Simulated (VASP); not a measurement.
Crystal: LaRu2.

```
CELL_PARAMETERS angstrom
0.00000 3.85500 3.85500
3.85500 0.00000 3.85500
3.85500 3.85500 0.00000
ATOMIC_POSITIONS crystal
La 0.75000 0.75000 0.75000
La 0.50000 0.50000 0.50000
Ru 0.12500 0.62500 0.12500
Ru 0.12500 0.12500 0.62500
Ru 0.62500 0.12500 0.12500
Ru 0.12500 0.12500 0.12500
```

Base run:

| Item | Value |
| --- | --- |
| Program | VASP 6.6.1 |
| Functional | AM05 |
| Potentials or basis | VASP PAW PBE potentials, release 64 (La, Ru_pv) |
| Cutoff | 520 eV |
| k mesh | 6 × 6 × 6 |
| Occupations | fermi-dirac, width 0.05 eV |
| Spin | no spin polarisation |

Its results: pressure -6.9 GPa.

The run is repeated on the same cell with these changes: functional from AM05 to PBE; occupations from fermi-dirac, width 0.05 eV to gaussian, width 0.014 eV. What comes out?

Pressure 0.1 GPa.

Caveats: the PAW data sets were made with another functional, which shifts forces and pressure a little (some runs).

Wall-clock times with 6 atoms in the input: PBE single point, 4 min on one MPI rank of AMD EPYC 9R45 (Zen 5); AM05 band structure, 17 min on one MPI rank of Intel Xeon 6975P-C (Granite Rapids). This isn't a like-for-like benchmark. The hosts were shared, so the times are rough.
